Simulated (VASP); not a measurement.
PtSe2 (Sudovikovite), space group P-3m1: electronic bands.

Computed with VASP 6.6.1: LDA; plane waves and PAW (Pt_GW, Se_GW). Run with PAW datasets (Pt_GW, Se_GW), PAW release LDA 64, 3×3×2 k-mesh, ENCUT 300 eV, ISMEAR 0, SIGMA 0.01 eV.

The database entry behind the starting cell has ideal inner coordinates that were not refined, so it need not match the best structure at ambient conditions.

The highest empty bands on the path are converged less tightly, to about 0.1 eV. The electronic bands at the labelled points (eV, zero at the Fermi level; # counts the bands kept):

```
          point     #6     #7     #8     #9   #10   #11   #12   #13
              Γ  -2.51  -0.92  -0.92   0.53  1.42  1.42  3.57  4.06
0.55 of the way  -3.41  -2.14  -1.84  -1.49  1.36  1.92  4.83  6.43
              M  -3.40  -3.30  -3.25  -2.87  0.64  2.40  4.88  5.83
0.55 of the way  -3.39  -3.11  -2.61  -1.54  0.30  0.95  4.29  6.74
              K  -3.58  -2.55  -1.67  -1.67  0.00  0.00  3.93  7.68
0.45 of the way  -3.34  -2.68  -2.24  -0.42  0.55  1.63  4.93  6.87
              Γ  -2.51  -0.92  -0.92   0.53  1.42  1.42  3.57  4.06
0.45 of the way  -2.57  -1.15  -1.15  -0.56  1.82  1.82  4.00  5.14
              A  -2.97  -1.67  -1.41  -1.41  2.34  2.34  4.83  6.33
0.45 of the way  -3.20  -1.66  -1.27  -0.96  0.61  1.26  4.50  6.17
              L  -3.31  -3.05  -2.61  -1.29  0.93  1.55  4.56  4.71
0.45 of the way  -3.40  -3.38  -2.33  -2.01  1.40  1.99  5.10  5.59
              H  -4.19  -3.48  -2.40  -2.40  2.08  2.08  6.56  7.23
0.45 of the way  -3.20  -1.78  -1.77  -1.68  0.46  1.48  5.36  6.17
              A  -2.97  -1.67  -1.41  -1.41  2.34  2.34  4.83  6.33
      jump to L  -3.31  -3.05  -2.61  -1.29  0.93  1.55  4.56  4.71
0.45 of the way  -3.32  -3.09  -2.96  -2.07  1.49  1.53  3.88  5.18
              M  -3.40  -3.30  -3.25  -2.87  0.64  2.40  4.88  5.83
      jump to K  -3.58  -2.55  -1.67  -1.67  0.00  0.00  3.93  7.68
0.45 of the way  -3.62  -3.16  -2.08  -2.08  0.90  0.90  4.94  7.66
              H  -4.19  -3.48  -2.40  -2.40  2.08  2.08  6.56  7.23
```

Of the projections kept (Pt, Se), the largest for each band there; the rest of the weight can lie on other orbitals:

| point | #6 | #7 | #8 | #9 | #10 | #11 | #12 | #13 |
| --- | --- | --- | --- | --- | --- | --- | --- | --- |
| Γ | Pt 0.87 | Se 0.86 | Se 0.86 | Se 0.95 | Se 0.59 | Se 0.59 | Se 0.54 | Se 0.56 |
| M | Se 0.80 | Pt 1.00 | Pt 0.95 | Pt 0.80 | Pt 0.60 | Se 0.62 | Pt 0.56 | Pt 0.50 |
| K | Pt 0.98 | Se 0.76 | Pt 0.62 | Pt 0.62 | Pt 0.63 | Pt 0.63 | Pt 0.63 | Se 0.63 |
| Γ | Pt 0.87 | Se 0.86 | Se 0.86 | Se 0.95 | Se 0.59 | Se 0.59 | Se 0.54 | Se 0.56 |
| A | Se 0.94 | Pt 0.61 | Se 0.89 | Se 0.89 | Se 0.60 | Se 0.60 | Pt 0.54 | Se 0.57 |
| L | Pt 1.00 | Pt 0.94 | Se 0.77 | Se 0.85 | Se 0.53 | Pt 0.51 | Se 0.53 | Se 0.72 |

Q: What does this show?

Of the bands kept, 1 crosses the Fermi level on this path. An even count of 22 valence electrons could fill 11 bands, but bands overlap in energy here, so the system is a metal.

Run time: 25 s on 4 MPI ranks of AMD EPYC 7R43 (Zen 3), shared host (VASP, SCF and bands, LDA, PtSe2, 3 atoms, k-mesh 3×3×2, cutoff 300 eV).

[Lines on the potential files, build, host, timing and source positions are cut from VASP's logs without a mark.]

[Logs are printed without paths, hosts, clocks, repeated set-up lines and the standing remarks that a program may print on its own settings, such as how far it seeks lower states.]

[Hosts, paths, dates, database ids (printed as entryN), source tags and the programs' standing remarks are cut or masked in the printed files.]

[Pressures printed for these runs are not shown converged in the cutoff: they can be off by several GPa and have the wrong sign.]

[In band tables of VASP the shares of atoms and orbitals are scaled to a sum of 1 inside the atoms' spheres.]
